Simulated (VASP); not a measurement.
# NbRu (Pm-3m) in VASP: single point with PBEsol+D3(BJ)

Aim: the single point of NbRu with PBEsol+D3(BJ).

Everything below comes from runs of VASP 6.6.1. Logs are shortened: lines on timing, memory, paths and dates and some standing lists are left out, and cuts for length are marked.

## (1) The cell of the first run

Symmetry: Pm-3m, No. 221, cubic system. Conventional cell: a = 3.184 Å, b = 3.184 Å, c = 3.184 Å, α = 90.00°, β = 90.00°, γ = 90.00°. Within 3.6 Å of Nb (site symmetry m-3m) lie 8 Ru at 2.76 Å and 6 Nb at 3.18 Å. Within 3.6 Å of Ru (site symmetry m-3m) lie 8 Nb at 2.76 Å and 6 Ru at 3.18 Å.

## (2) Single point, PBEsol+D3(BJ)

Input file INCAR:

```
SYSTEM = NbRu
  ALGO = Normal
  EDIFF = 1E-6
  ENCUT = 500
  GGA = PS
  GGA_COMPAT = .FALSE.
  ISIF = 2
  ISMEAR = -1
  IVDW = 12
  LASPH = .TRUE.
  LCHARG = .FALSE.
  LREAL = .FALSE.
  LWAVE = .FALSE.
  NBANDS = 20
  NELM = 120
  PREC = Accurate
  SIGMA = 0.1
```

Input file KPOINTS:

```
Automatic mesh
0
Gamma
  7 7 7
  0.5 0.5 0.5
```

Input file POSCAR:

```
NbRu
1.0
    3.1840000000      0.0000000000      0.0000000000
    0.0000000000      3.1840000000      0.0000000000
    0.0000000000      0.0000000000      3.1840000000
Nb Ru
1 1
Direct
    0.0000000000      0.0000000000      0.0000000000
    0.5000000000      0.5000000000      0.5000000000
```

Potentials or basis: VASP PAW PBE potentials, release 64 (Nb_sv, Ru_pv).

On the command line:

```
> cat potpaw_PBE.64/Nb_sv/POTCAR potpaw_PBE.64/Ru_pv/POTCAR > POTCAR
> mpirun -np 1 vasp_std > vasp.out
```

OUTCAR:

```text
SYSTEM = NbRu
   EDIFF = 1E-6
   ENCUT = 500
   GGA = PS
   ISIF = 2
   ISMEAR = -1
   IVDW = 12
   LASPH = .TRUE.
   LREAL = .FALSE.
   NELM = 120
   PREC = Accurate
 IVDW          = 12

 ion  position               nearest neighbor table
   1  0.000  0.000  0.000-   2 2.76   2 2.76   2 2.76   2 2.76   2 2.76   2 2.76   2 2.76   2 2.76

   2  0.500  0.500  0.500-   1 2.76   1 2.76   1 2.76   1 2.76   1 2.76   1 2.76   1 2.76   1 2.76

  LATTYP: Found a simple cubic cell.
 ALAT       =     3.1840000000

  Lattice vectors:

 A1 = (   3.1840000000,   0.0000000000,   0.0000000000)
 A2 = (   0.0000000000,   3.1840000000,   0.0000000000)
 A3 = (   0.0000000000,   0.0000000000,   3.1840000000)

Analysis of symmetry for initial positions (statically):
=====================================================================
 Subroutine PRICEL returns:
 Original cell was already a primitive cell.

 Routine SETGRP: Setting up the symmetry group for a
 simple cubic supercell.

 Subroutine GETGRP returns: Found 48 space group operations
 (whereof 48 operations were pure point group operations)
 out of a pool of 48 trial point group operations.

The static configuration has the point symmetry O_h .

Analysis of symmetry for dynamics (positions and initial velocities):
=====================================================================
 Subroutine PRICEL returns:
 Original cell was already a primitive cell.

 Routine SETGRP: Setting up the symmetry group for a
 simple cubic supercell.

 Subroutine GETGRP returns: Found 48 space group operations
 (whereof 48 operations were pure point group operations)
 out of a pool of 48 trial point group operations.

The dynamic configuration has the point symmetry O_h .

 Subroutine INISYM returns: Found 48 space group operations
 (whereof 48 operations are pure point group operations),
 and found     1 'primitive' translations

----------------------------------------------------------------------------------------

                                     Primitive cell

  volume of cell :      32.2789

  direct lattice vectors                    reciprocal lattice vectors
     3.184000000  0.000000000  0.000000000     0.314070352  0.000000000  0.000000000
     0.000000000  3.184000000  0.000000000     0.000000000  0.314070352  0.000000000
     0.000000000  0.000000000  3.184000000     0.000000000  0.000000000  0.314070352

  length of vectors
     3.184000000  3.184000000  3.184000000     0.314070352  0.314070352  0.314070352

  position of ions in fractional coordinates (direct lattice)
     0.000000000  0.000000000  0.000000000
     0.500000000  0.500000000  0.500000000

  ion indices of the primitive-cell ions
   primitive index   ion index
                 1           1
                 2           2

----------------------------------------------------------------------------------------

 KPOINTS: Automatic mesh

Automatic generation of k-mesh.
 Grid dimensions read from file:
 generate k-points for:    7    7    7

 Generating k-lattice:

  Cartesian coordinates                     Fractional coordinates (reciprocal lattice)
     0.044867193  0.000000000  0.000000000     0.142857143  0.000000000  0.000000000
     0.000000000  0.044867193  0.000000000     0.000000000  0.142857143  0.000000000
     0.000000000  0.000000000  0.044867193     0.000000000  0.000000000  0.142857143

  Length of vectors
     0.044867193  0.044867193  0.044867193

  Shift w.r.t. Gamma in fractional coordinates (k-lattice)
     0.500000000  0.500000000  0.500000000

 Subroutine IBZKPT returns following result:
 ===========================================

 Found     20 irreducible k-points:

 Following reciprocal coordinates:
            Coordinates               Weight
  0.071429  0.071429  0.071429      8.000000
  0.214286  0.071429  0.071429     24.000000
  0.357143  0.071429  0.071429     24.000000
  0.500000  0.071429  0.071429     12.000000
  0.214286  0.214286  0.071429     24.000000
  0.357143  0.214286  0.071429     48.000000
[... 12 lines left out ...]
  0.500000  0.500000  0.357143      6.000000
  0.500000  0.500000  0.500000      1.000000
   k-points           NKPTS =     20   k-points in BZ     NKDIM =     20   number of bands    NBANDS=     20
   number of dos      NEDOS =    301   number of ions     NIONS =      2
   total plane-waves  NPLWV =  13824
   dimension x,y,z NGX =    24 NGY =   24 NGZ =   24
   dimension x,y,z NGXF=    48 NGYF=   48 NGZF=   48
   ions per type =               1   1
   NGX,Y,Z   is equivalent  to a cutoff of  12.53, 12.53, 12.53 a.u.
   NGXF,Y,Z  is equivalent  to a cutoff of  25.06, 25.06, 25.06 a.u.
 SYSTEM =  NbRu
   PREC   = accura    normal or accurate (medium, high low for compatibility)
   ISTART =      0    job   : 0-new  1-cont  2-samecut
   ICHARG =      2    charge: 1-file 2-atom 10-const
   ISPIN  =      1    spin polarized calculation?
   LNONCOLLINEAR =      F non collinear calculations
   LSORBIT =      F    spin-orbit coupling
   LASPH  =      T    aspherical Exc in radial PAW
   ENCUT  =  500.0 eV  36.75 Ry    6.06 a.u.   5.81  5.81  5.81*2*pi/ulx,y,z
   NELM   =    120;   NELMIN=  2; NELMDL= -5     # of ELM steps
   EDIFF  = 0.1E-05   stopping-criterion for ELM
   LREAL  =      F    real-space projection
   EDIFFG = 0.1E-04   stopping-criterion for IOM
   NSW    =      0    number of steps for IOM
   IBRION =     -1    ionic relax: 0-MD 1-quasi-New 2-CG
   NFREE  =      0    steps in history (QN), initial steepest desc. (CG)
   ISIF   =      2    stress and relaxation
   ISYM   =      2    0-nonsym 1-usesym 2-fastsym
   POTIM  = 0.5000    time-step for ionic-motion
   TEBEG  =    0.0;   TEEND  =   0.0 temperature during run
   PSTRESS=    0.0 pullay stress
   NELECT =      27.0000    total number of electrons
   NUPDOWN=      -1.0000    fix difference up-down
   EMIN   =  10.00;   EMAX   =-10.00  energy-range for DOS
   EFERMI =   0.00;   METHOD = LEGACY
   ISMEAR =    -1;   SIGMA  =   0.10  broadening in eV -4-tet -1-fermi 0-gaus
   EFERMI_NEDOS =   21; number of points for ismear=-14 and -15
   IALGO  =     38    algorithm
   IMIX   =      4    mixing-type and parameters
     AMIX     =   0.40;   BMIX     =  1.00
     AMIX_MAG =   1.60;   BMIX_MAG =  1.00
  volume/ion in A,a.u.               =      16.14       108.91
  Fermi-wavevector in a.u.,A,eV,Ry     =   1.542492  2.914888 32.372107  2.379283
  Thomas-Fermi vector in A             =   2.648289
   LORBIT       =      0    0 simple, 1 ext, 2 COOP (PROOUT), +10 PAW based schemes
   GGA     = PS    functional components
   LHFCALC =     F    Hartree Fock is set to
   AEXX    =    0.0000 exact exchange contribution
   IVDW    =    12    specifies the selected vdW correction
   LEPSILON=     F    determine dielectric tensor
   LRPA    =     F    only Hartree local field effects (RPA)
 non-spin polarized calculation
  energy-cutoff  :      500.00
  volume of cell :       32.28
 maximum number of plane-waves:       840
 NGX is ok and might be reduce to    24
   NGX = 11   NGY = 11   NGZ = 11

 number of electron      26.9999997 magnetization

 Free energy of the ion-electron system (eV)
  ---------------------------------------------------
  ext. energy  EPLUGINS =         0.00000000
  ---------------------------------------------------
  free energy    TOTEN  =       -21.41163891 eV

  energy without entropy =      -21.30803048  energy(sigma->0) =      -21.35983470

 E-fermi :  12.1393     XC(G=0): -13.2332

 val. band max:       12.0847224195   @ k =   0.5000   0.2143   0.0714
 cond. band min:      12.1567032226   @ k =   0.5000   0.3571   0.3571
 fundamental gap:      0.0719808031
 Fermi energy:        12.1392852217

 k-point     1 :       0.0714    0.0714    0.0714
  band No.  band energies     occupation
      1     -43.3268      2.00000
      2     -30.8361      2.00000
      3     -30.8361      2.00000
      4     -30.8325      2.00000
      5     -19.2412      2.00000
      6     -19.2304      2.00000
[... 12 lines left out ...]
     19      20.7720      0.00000
     20      20.7720      0.00000

 k-point     2 :       0.2143    0.0714    0.0714
  band No.  band energies     occupation
      1     -43.3179      2.00000
      2     -30.8652      2.00000
      3     -30.8310      2.00000
      4     -30.8295      2.00000
      5     -19.3673      2.00000
      6     -19.2305      2.00000
[... 12 lines left out ...]
     19      18.8404      0.00000
     20      22.8260      0.00000

 k-point     3 :       0.3571    0.0714    0.0714
  band No.  band energies     occupation
      1     -43.3067      2.00000
      2     -30.9019      2.00000
      3     -30.8251      2.00000
      4     -30.8248      2.00000
      5     -19.5279      2.00000
      6     -19.2261      2.00000
[... 12 lines left out ...]
     19      16.9064      0.00000
     20      22.5420      0.00000

 k-point     4 :       0.5000    0.0714    0.0714
  band No.  band energies     occupation
      1     -43.3017      2.00000
      2     -30.9182      2.00000
      3     -30.8232      2.00000
      4     -30.8220      2.00000
      5     -19.5981      2.00000
      6     -19.2250      2.00000
[... 12 lines left out ...]
     19      16.3041      0.00000
     20      22.5418      0.00000

 k-point     5 :       0.2143    0.2143    0.0714
  band No.  band energies     occupation
      1     -43.3081      2.00000
      2     -30.8695      2.00000
      3     -30.8575      2.00000
      4     -30.8263      2.00000
      5     -19.3710      2.00000
      6     -19.3351      2.00000
[... 12 lines left out ...]
     19      19.7123      0.00000
     20      21.5554      0.00000
[... 261 lines left out ...]
      6     -19.4676      2.00000
[... 12 lines left out ...]
     19      20.8461      0.00000
     20      21.7002      0.00000

 k-point    18 :       0.5000    0.3571    0.3571
  band No.  band energies     occupation
      1     -43.2532      2.00000
      2     -30.9160      2.00000
      3     -30.8957      2.00000
      4     -30.8918      2.00000
      5     -19.5270      2.00000
      6     -19.4692      2.00000
[... 12 lines left out ...]
     19      19.6135      0.00000
     20      20.5901      0.00000

 k-point    19 :       0.5000    0.5000    0.3571
  band No.  band energies     occupation
      1     -43.2474      2.00000
      2     -30.9131      2.00000
      3     -30.9131      2.00000
      4     -30.8901      2.00000
      5     -19.5258      2.00000
      6     -19.5258      2.00000
[... 12 lines left out ...]
     19      20.4550      0.00000
     20      20.4550      0.00000

 k-point    20 :       0.5000    0.5000    0.5000
  band No.  band energies     occupation
      1     -43.2418      2.00000
      2     -30.9090      2.00000
      3     -30.9090      2.00000
      4     -30.9090      2.00000
      5     -19.5282      2.00000
      6     -19.5282      2.00000
[... 12 lines left out ...]
     19      21.8972      0.00000
     20      21.8972      0.00000

------------------------ aborting loop because EDIFF is reached ----------------------------------------

 Edisp (eV)   -1.31033

 E8    (eV) :    -0.9143

  FORCE on cell =-STRESS in cart. coord.  units (eV):
  Direction    XX          YY          ZZ          XY          YZ          ZX
  --------------------------------------------------------------------------------------
  -------------------------------------------------------------------------------------
  Total      -3.24262    -3.24262    -3.24262     0.00000    -0.00000     0.00000
  in kB    -160.94851  -160.94851  -160.94851     0.00000    -0.00000     0.00000
  external pressure =     -160.95 kB  Pullay stress =        0.00 kB

 VOLUME and BASIS-vectors are now :
 -----------------------------------------------------------------------------
  energy-cutoff  :      500.00
  volume of cell :       32.28
      direct lattice vectors                 reciprocal lattice vectors
     3.184000000  0.000000000  0.000000000     0.314070352  0.000000000  0.000000000
     0.000000000  3.184000000  0.000000000     0.000000000  0.314070352  0.000000000
     0.000000000  0.000000000  3.184000000     0.000000000  0.000000000  0.314070352

 POSITION                                       TOTAL-FORCE (eV/Angst)
 -----------------------------------------------------------------------------------
      0.00000      0.00000      0.00000         0.000000      0.000000      0.000000
      1.59200      1.59200      1.59200         0.000000      0.000000      0.000000
 -----------------------------------------------------------------------------------
    total drift:                                0.000000      0.000000     -0.000000

  FREE ENERGIE OF THE ION-ELECTRON SYSTEM (eV)
  ---------------------------------------------------
  free  energy   TOTEN  =       -22.7219641222 eV

  energy  without entropy=      -22.6183556957  energy(sigma->0) =      -22.67015991
```

Wall time 30 s (1 thread of Intel Xeon 8259CL, shared host); peak memory 0.12 GiB.

What came out:

| Property | Result |
| --- | --- |
| Free energy | -22.7220 eV |
| Pressure | -16.1 GPa |
| Band gap on the k mesh | zero (an odd number of electrons rules out a gap without spin polarisation) |
| Dispersion energy per atom | -0.655 eV |

Levels at points of the mesh, in eV from the Fermi level:
```csv
k point,band 9,band 10,band 11,band 12,band 13,band 14,band 15,band 16,band 17,band 18
"(0.50, 0.50, 0.50)",-3.37,-3.37,-2.81,-2.81,-2.81,-0.14,-0.14,3.39,3.39,6.97
```

Caveat: three body term missing; the cell stands under tension; the PAW data sets were made with another functional, which shifts forces and pressure a little.

The gap in the log of VASP goes by the Fermi energy; the results here count the filled bands.